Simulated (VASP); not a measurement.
# YHg (Pm-3m) in VASP: notebook

YHg is run at these levels: PBEsol, LDA, BLYP; tasks: single point.

All numbers are computed with VASP 6.6.1; they aren't measurements. Logs are shortened: lines on timing, memory, paths and dates and some standing lists are left out, and cuts for length are marked.

**1. The cell of the first run**

Symmetry: Pm-3m, No. 221, cubic system. Conventional cell: a = 3.680 Å, b = 3.680 Å, c = 3.680 Å, α = 90.00°, β = 90.00°, γ = 90.00°. Within 4.2 Å of Y (site symmetry m-3m) lie 8 Hg at 3.19 Å and 6 Y at 3.68 Å. Hg (site symmetry m-3m) has 8 Y at 3.19 Å and 6 Hg at 3.68 Å within 4.2 Å.

**2. Single point, PBEsol**

The input, INCAR:

```
SYSTEM = YHg
  PREC = Accurate
  ENCUT = 500
  EDIFF = 1E-6
  ISMEAR = -1
  SIGMA = 0.1
  LREAL = .FALSE.
  LASPH = .TRUE.
  NELM = 120
  ALGO = Normal
  ISIF = 2
  LWAVE = .FALSE.
  LCHARG = .FALSE.
  GGA = PS
  NBANDS = 18
  GGA_COMPAT = .FALSE.
```

The input, KPOINTS:

```
Automatic mesh
0
G
  6 6 6
  0 0 0
```

The input, POSCAR:

```
YHg
1.0
    3.6800000000      0.0000000000      0.0000000000
    0.0000000000      3.6800000000      0.0000000000
    0.0000000000      0.0000000000      3.6800000000
Y Hg
1 1
Direct
    0.5000000000      0.5000000000      0.5000000000
    0.0000000000      0.0000000000      0.0000000000
```

Potentials or basis: VASP PAW PBE potentials, release 64 (Y_sv, Hg).

On the command line:

```
$ cat potpaw_PBE.64/Y_sv/POTCAR potpaw_PBE.64/Hg/POTCAR > POTCAR
$ mpirun -np 1 vasp_std > vasp.out
```

OUTCAR:

```text
SYSTEM = YHg
   PREC = Accurate
   ENCUT = 500
   EDIFF = 1E-6
   ISMEAR = -1
   LREAL = .FALSE.
   LASPH = .TRUE.
   NELM = 120
   ISIF = 2
   GGA = PS

 ion  position               nearest neighbor table
   1  0.500  0.500  0.500-   2 3.19   2 3.19   2 3.19   2 3.19   2 3.19   2 3.19   2 3.19   2 3.19

   2  0.000  0.000  0.000-   1 3.19   1 3.19   1 3.19   1 3.19   1 3.19   1 3.19   1 3.19   1 3.19

  LATTYP: Found a simple cubic cell.
 ALAT       =     3.6800000000

  Lattice vectors:

 A1 = (   3.6800000000,   0.0000000000,   0.0000000000)
 A2 = (   0.0000000000,   3.6800000000,   0.0000000000)
 A3 = (   0.0000000000,   0.0000000000,   3.6800000000)

Analysis of symmetry for initial positions (statically):
=====================================================================
 Subroutine PRICEL returns:
 Original cell was already a primitive cell.

 Routine SETGRP: Setting up the symmetry group for a
 simple cubic supercell.

 Subroutine GETGRP returns: Found 48 space group operations
 (whereof 48 operations were pure point group operations)
 out of a pool of 48 trial point group operations.

The static configuration has the point symmetry O_h .

Analysis of symmetry for dynamics (positions and initial velocities):
=====================================================================
 Subroutine PRICEL returns:
 Original cell was already a primitive cell.

 Routine SETGRP: Setting up the symmetry group for a
 simple cubic supercell.

 Subroutine GETGRP returns: Found 48 space group operations
 (whereof 48 operations were pure point group operations)
 out of a pool of 48 trial point group operations.

The dynamic configuration has the point symmetry O_h .

 Subroutine INISYM returns: Found 48 space group operations
 (whereof 48 operations are pure point group operations),
 and found     1 'primitive' translations

----------------------------------------------------------------------------------------

                                     Primitive cell

  volume of cell :      49.8360

  direct lattice vectors                    reciprocal lattice vectors
     3.680000000  0.000000000  0.000000000     0.271739130  0.000000000  0.000000000
     0.000000000  3.680000000  0.000000000     0.000000000  0.271739130  0.000000000
     0.000000000  0.000000000  3.680000000     0.000000000  0.000000000  0.271739130

  length of vectors
     3.680000000  3.680000000  3.680000000     0.271739130  0.271739130  0.271739130

  position of ions in fractional coordinates (direct lattice)
     0.500000000  0.500000000  0.500000000
     0.000000000  0.000000000  0.000000000

  ion indices of the primitive-cell ions
   primitive index   ion index
                 1           1
                 2           2

----------------------------------------------------------------------------------------

 KPOINTS: Automatic mesh

Automatic generation of k-mesh.
 Grid dimensions read from file:
 generate k-points for:    6    6    6

 Generating k-lattice:

  Cartesian coordinates                     Fractional coordinates (reciprocal lattice)
     0.045289855  0.000000000  0.000000000     0.166666667  0.000000000  0.000000000
     0.000000000  0.045289855  0.000000000     0.000000000  0.166666667  0.000000000
     0.000000000  0.000000000  0.045289855     0.000000000  0.000000000  0.166666667

  Length of vectors
     0.045289855  0.045289855  0.045289855

  Shift w.r.t. Gamma in fractional coordinates (k-lattice)
     0.000000000  0.000000000  0.000000000

 Subroutine IBZKPT returns following result:
 ===========================================

 Found     20 irreducible k-points:

 Following reciprocal coordinates:
            Coordinates               Weight
  0.000000  0.000000  0.000000      1.000000
  0.166667  0.000000  0.000000      6.000000
  0.333333  0.000000  0.000000      6.000000
  0.500000  0.000000  0.000000      3.000000
  0.166667  0.166667  0.000000     12.000000
  0.333333  0.166667  0.000000     24.000000
[... 12 lines left out ...]
  0.500000  0.500000  0.333333      6.000000
  0.500000  0.500000  0.500000      1.000000
   k-points           NKPTS =     20   k-points in BZ     NKDIM =     20   number of bands    NBANDS=     18
   number of dos      NEDOS =    301   number of ions     NIONS =      2
   total plane-waves  NPLWV =  21952
   dimension x,y,z NGX =    28 NGY =   28 NGZ =   28
   dimension x,y,z NGXF=    56 NGYF=   56 NGZF=   56
   ions per type =               1   1
   NGX,Y,Z   is equivalent  to a cutoff of  12.65, 12.65, 12.65 a.u.
   NGXF,Y,Z  is equivalent  to a cutoff of  25.30, 25.30, 25.30 a.u.
 SYSTEM =  YHg
   PREC   = accura    normal or accurate (medium, high low for compatibility)
   ISTART =      0    job   : 0-new  1-cont  2-samecut
   ICHARG =      2    charge: 1-file 2-atom 10-const
   ISPIN  =      1    spin polarized calculation?
   LNONCOLLINEAR =      F non collinear calculations
   LSORBIT =      F    spin-orbit coupling
   LASPH  =      T    aspherical Exc in radial PAW
   ENCUT  =  500.0 eV  36.75 Ry    6.06 a.u.   6.71  6.71  6.71*2*pi/ulx,y,z
   NELM   =    120;   NELMIN=  2; NELMDL= -5     # of ELM steps
   EDIFF  = 0.1E-05   stopping-criterion for ELM
   LREAL  =      F    real-space projection
   EDIFFG = 0.1E-04   stopping-criterion for IOM
   NSW    =      0    number of steps for IOM
   IBRION =     -1    ionic relax: 0-MD 1-quasi-New 2-CG
   NFREE  =      0    steps in history (QN), initial steepest desc. (CG)
   ISIF   =      2    stress and relaxation
   ISYM   =      2    0-nonsym 1-usesym 2-fastsym
   POTIM  = 0.5000    time-step for ionic-motion
   TEBEG  =    0.0;   TEEND  =   0.0 temperature during run
   PSTRESS=    0.0 pullay stress
   NELECT =      23.0000    total number of electrons
   NUPDOWN=      -1.0000    fix difference up-down
   EMIN   =  10.00;   EMAX   =-10.00  energy-range for DOS
   EFERMI =   0.00;   METHOD = LEGACY
   ISMEAR =    -1;   SIGMA  =   0.10  broadening in eV -4-tet -1-fermi 0-gaus
   EFERMI_NEDOS =   21; number of points for ismear=-14 and -15
   IALGO  =     38    algorithm
   IMIX   =      4    mixing-type and parameters
     AMIX     =   0.40;   BMIX     =  1.00
     AMIX_MAG =   1.60;   BMIX_MAG =  1.00
  volume/ion in A,a.u.               =      24.92       168.16
  Fermi-wavevector in a.u.,A,eV,Ry     =   1.265133  2.390755 21.776972  1.600562
  Thomas-Fermi vector in A             =   2.398402
   LORBIT       =      0    0 simple, 1 ext, 2 COOP (PROOUT), +10 PAW based schemes
   GGA     = PS    functional components
   LHFCALC =     F    Hartree Fock is set to
   AEXX    =    0.0000 exact exchange contribution
   IVDW    =     0    specifies the selected vdW correction
   LEPSILON=     F    determine dielectric tensor
   LRPA    =     F    only Hartree local field effects (RPA)
 non-spin polarized calculation
  energy-cutoff  :      500.00
  volume of cell :       49.84
 maximum number of plane-waves:      1328
 NGX is ok and might be reduce to    28
   NGX = 13   NGY = 13   NGZ = 13

 number of electron      23.0000002 magnetization

 Free energy of the ion-electron system (eV)
  ---------------------------------------------------
  ext. energy  EPLUGINS =         0.00000000
  ---------------------------------------------------
  free energy    TOTEN  =        -8.65627546 eV

  energy without entropy =       -8.58875479  energy(sigma->0) =       -8.62251513

 E-fermi :   3.9278     XC(G=0): -10.7609

 val. band max:        3.9248005762   @ k =   0.5000   0.0000   0.0000
 cond. band min:       3.9867975845   @ k =   0.3333   0.0000   0.0000
 fundamental gap:      0.0619970083
 Fermi energy:         3.9278353156

 k-point     1 :       0.0000    0.0000    0.0000
  band No.  band energies     occupation
      1     -39.1511      2.00000
      2     -19.0530      2.00000
      3     -19.0530      2.00000
      4     -19.0530      2.00000
      5      -4.1344      2.00000
      6      -3.8833      2.00000
[... 10 lines left out ...]
     17       8.3474      0.00000
     18       8.3474      0.00000

 k-point     2 :       0.1667    0.0000    0.0000
  band No.  band energies     occupation
      1     -39.1469      2.00000
      2     -19.1215      2.00000
      3     -19.0486      2.00000
      4     -19.0486      2.00000
      5      -3.8447      2.00000
      6      -3.8365      2.00000
[... 10 lines left out ...]
     17      10.0873      0.00000
     18      10.0873      0.00000

 k-point     3 :       0.3333    0.0000    0.0000
  band No.  band energies     occupation
      1     -39.1385      2.00000
      2     -19.2550      2.00000
      3     -19.0397      2.00000
      4     -19.0397      2.00000
      5      -3.7653      2.00000
      6      -3.5988      2.00000
[... 10 lines left out ...]
     17      12.3659      0.00000
     18      12.3659      0.00000

 k-point     4 :       0.5000    0.0000    0.0000
  band No.  band energies     occupation
      1     -39.1343      2.00000
      2     -19.3202      2.00000
      3     -19.0352      2.00000
      4     -19.0352      2.00000
      5      -3.7245      2.00000
      6      -3.4949      2.00000
[... 291 lines left out ...]
      4     -19.1958      2.00000
      5      -3.7163      2.00000
      6      -3.5858      2.00000
[... 10 lines left out ...]
     17       9.2364      0.00000
     18      12.0894      0.00000

 k-point    19 :       0.5000    0.5000    0.3333
  band No.  band energies     occupation
      1     -39.1069      2.00000
      2     -19.2554      2.00000
      3     -19.2554      2.00000
      4     -19.1906      2.00000
      5      -3.6922      2.00000
      6      -3.6080      2.00000
[... 10 lines left out ...]
     17       8.7991      0.00000
     18      10.2968      0.00000

 k-point    20 :       0.5000    0.5000    0.5000
  band No.  band energies     occupation
      1     -39.1030      2.00000
      2     -19.2499      2.00000
      3     -19.2499      2.00000
      4     -19.2499      2.00000
      5      -3.6228      2.00000
      6      -3.6228      2.00000
[... 10 lines left out ...]
     17       9.3052      0.00000
     18       9.3052      0.00000

------------------------ aborting loop because EDIFF is reached ----------------------------------------

  FORCE on cell =-STRESS in cart. coord.  units (eV):
  Direction    XX          YY          ZZ          XY          YZ          ZX
  --------------------------------------------------------------------------------------
  -------------------------------------------------------------------------------------
  Total       -0.3216083     -0.3216083     -0.3216083      0.0000000      0.0000000      0.0000000
  in kB      -10.3393777    -10.3393777    -10.3393777      0.0000000      0.0000000      0.0000000
  external PRESSURE =     -10.3393777 kB  Pullay stress =       0.0000000 kB

 VOLUME and BASIS-vectors are now :
 -----------------------------------------------------------------------------
  energy-cutoff  :      500.00
  volume of cell :       49.84
      direct lattice vectors                 reciprocal lattice vectors
     3.680000000  0.000000000  0.000000000     0.271739130  0.000000000  0.000000000
     0.000000000  3.680000000  0.000000000     0.000000000  0.271739130  0.000000000
     0.000000000  0.000000000  3.680000000     0.000000000  0.000000000  0.271739130

 POSITION                                       TOTAL-FORCE (eV/Angst)
 -----------------------------------------------------------------------------------
      1.84000      1.84000      1.84000         0.000000      0.000000      0.000000
      0.00000      0.00000      0.00000         0.000000      0.000000      0.000000
 -----------------------------------------------------------------------------------
    total drift:                               -0.000000      0.000000      0.000000

  FREE ENERGIE OF THE ION-ELECTRON SYSTEM (eV)
  ---------------------------------------------------
  free  energy   TOTEN  =        -8.6562754617 eV

  energy  without entropy=       -8.5887547891  energy(sigma->0) =       -8.62251513
```

Run time: 16 s. Hardware: 1 thread of Intel Xeon Platinum 8259CL at 2.50GHz (Skylake/Cascade Lake), shared host; peak memory 0.17 GiB.

Results:

```
Free energy            : -8.6563 eV
Pressure               : -1.0 GPa
Band gap on the k mesh : zero (an odd number of electrons rules out a gap without spin polarisation)
```

Levels at points of the mesh, in eV from the Fermi level:
| k point | band 9 | band 10 | band 11 | band 12 | band 13 | band 14 | band 15 | band 16 |
| --- | --- | --- | --- | --- | --- | --- | --- | --- |
| (0.00, 0.00, 0.00) | -7.23 | -7.23 | 0.23 | 0.23 | 3.82 | 3.82 | 3.82 | 4.42 |
| (0.50, 0.00, 0.00) | -7.16 | -5.04 | -3.69 | 0.00 | 1.03 | 1.03 | 3.58 | 4.80 |
| (0.50, 0.50, 0.00) | -6.82 | -4.60 | -0.59 | -0.59 | 0.49 | 2.87 | 2.87 | 4.77 |
| (0.50, 0.50, 0.50) | -6.80 | -2.04 | -2.04 | -2.04 | -1.98 | 4.90 | 4.90 | 5.38 |

Caveat: the PAW data sets were made with another functional, which shifts forces and pressure a little; spin-orbit coupling is left out, which moves the levels of the heavy elements.

**3. Single point, LDA**

The input, INCAR:

```
PREC = Accurate ; ENCUT = 500
EDIFF = 1E-6 ; ISMEAR = -1
SIGMA = 0.1 ; LREAL = False
LASPH = True ; NELM = 120
ALGO = Normal ; ISIF = 2
LWAVE = False ; LCHARG = False
GGA = CA ; NBANDS = 18
GGA_COMPAT = False
```

The input, KPOINTS:

```
regular mesh
0
Gamma
  6 6 6
```

POSCAR is that of step 2.

Potentials or basis: VASP PAW LDA potentials, release 64 (Y_sv, Hg).

On the command line:

```
$ cat potpaw_LDA.64/Y_sv/POTCAR potpaw_LDA.64/Hg/POTCAR > POTCAR
$ mpirun -np 1 vasp_std > vasp.out
```

It took 12 s on 1 thread of Intel Xeon Platinum 8259CL at 2.50GHz (Skylake/Cascade Lake), shared host; peak memory 0.16 GiB.

Results (log left out):

* Free energy: -9.2308 eV
* Pressure: -3.3 GPa
* Band gap on the k mesh: zero (an odd number of electrons rules out a gap without spin polarisation)

Levels at points of the mesh, in eV from the Fermi level:
```tsv
k point	band 8	band 9	band 10	band 11	band 12	band 13	band 14	band 15	band 16	band 17
(0.00, 0.00, 0.00)	-7.26	-7.26	-7.26	0.22	0.22	3.78	3.78	3.78	4.42	4.42
(0.50, 0.00, 0.00)	-7.37	-7.20	-5.04	-3.67	-0.02	1.00	1.00	3.54	4.75	8.66
(0.50, 0.50, 0.00)	-7.52	-6.85	-4.61	-0.54	-0.54	0.49	2.84	2.84	4.72	5.41
(0.50, 0.50, 0.50)	-6.83	-6.83	-2.03	-2.03	-2.03	-2.00	4.85	4.85	5.44	5.44
```

Caveat: the cell stands under tension; spin-orbit coupling is left out, which moves the levels of the heavy elements.

**4. Single point, BLYP**

The input, INCAR:

```
PREC = Accurate
ENCUT = 500
EDIFF = 1E-6
ISMEAR = -1
SIGMA = 0.1
LREAL = False
LASPH = True
NELM = 120
ALGO = Normal
ISIF = 2
LWAVE = False
LCHARG = False
GGA = B5
ALDAX = 1.0
AGGAX = 1.0
AGGAC = 1.0
ALDAC = 0.0
NBANDS = 18
GGA_COMPAT = False
```

The input, KPOINTS:

```
Automatic mesh
0
Gamma
  6 6 6
```

POSCAR is that of step 3.

Potentials or basis: VASP PAW PBE potentials, release 64 (Y_sv, Hg).

On the command line:

```
$ cat potpaw_PBE.64/Y_sv/POTCAR potpaw_PBE.64/Hg/POTCAR > POTCAR
$ mpirun -np 1 vasp_std > vasp.out
```

Run time: 27 s. Hardware: 1 thread of Intel Xeon Platinum 8259CL at 2.50GHz (Skylake/Cascade Lake), shared host; peak memory 0.17 GiB.

The run converged. Its results:

- Free energy: -6.0991 eV
- Pressure: 6.2 GPa
- Band gap on the k mesh: zero (an odd number of electrons rules out a gap without spin polarisation)

Levels at points of the mesh, in eV from the Fermi level:
| k point | band 8 | band 9 | band 10 | band 11 | band 12 | band 13 | band 14 | band 15 |
| --- | --- | --- | --- | --- | --- | --- | --- | --- |
| (0.00, 0.00, 0.00) | -7.38 | -7.38 | -7.38 | 0.22 | 0.22 | 3.60 | 3.60 | 3.60 |
| (0.50, 0.00, 0.00) | -7.49 | -7.32 | -5.13 | -3.57 | -0.01 | 0.91 | 0.91 | 3.37 |
| (0.50, 0.50, 0.00) | -7.63 | -6.98 | -4.71 | -0.49 | -0.49 | 0.52 | 2.72 | 2.72 |
| (0.50, 0.50, 0.50) | -6.96 | -6.96 | -2.16 | -2.04 | -2.04 | -2.04 | 4.62 | 4.62 |

Caveat: the cell stands under pressure; the PAW data sets were made with another functional, which shifts forces and pressure a little; spin-orbit coupling is left out, which moves the levels of the heavy elements.

**5. Summary**

| level | potentials or basis | gap on the mesh (eV) | pressure (GPa) |
| --- | --- | --- | --- |
| PBEsol | VASP PAW PBE potentials, release 64 (Y_sv, Hg) | none | -1.0 |
| LDA | VASP PAW LDA potentials, release 64 (Y_sv, Hg) | none | -3.3 |
| BLYP | VASP PAW PBE potentials, release 64 (Y_sv, Hg) | none | 6.2 |

Alike in all rows: task single point; no spin polarisation; cell as given; k mesh 6 × 6 × 6; cutoff (eV) 500; smearing fermi-dirac 0.1 eV.

Caveats: spin-orbit coupling is left out, which moves the levels of the heavy elements; the PAW data sets were made with another functional, which shifts forces and pressure a little (at least some runs); the cell stands under tension (at least some runs); the cell stands under pressure (at least some runs).

Absolute energies hang on the potentials; compare differences alone.

The gap in the log of VASP goes by the Fermi energy; the results here count the filled bands.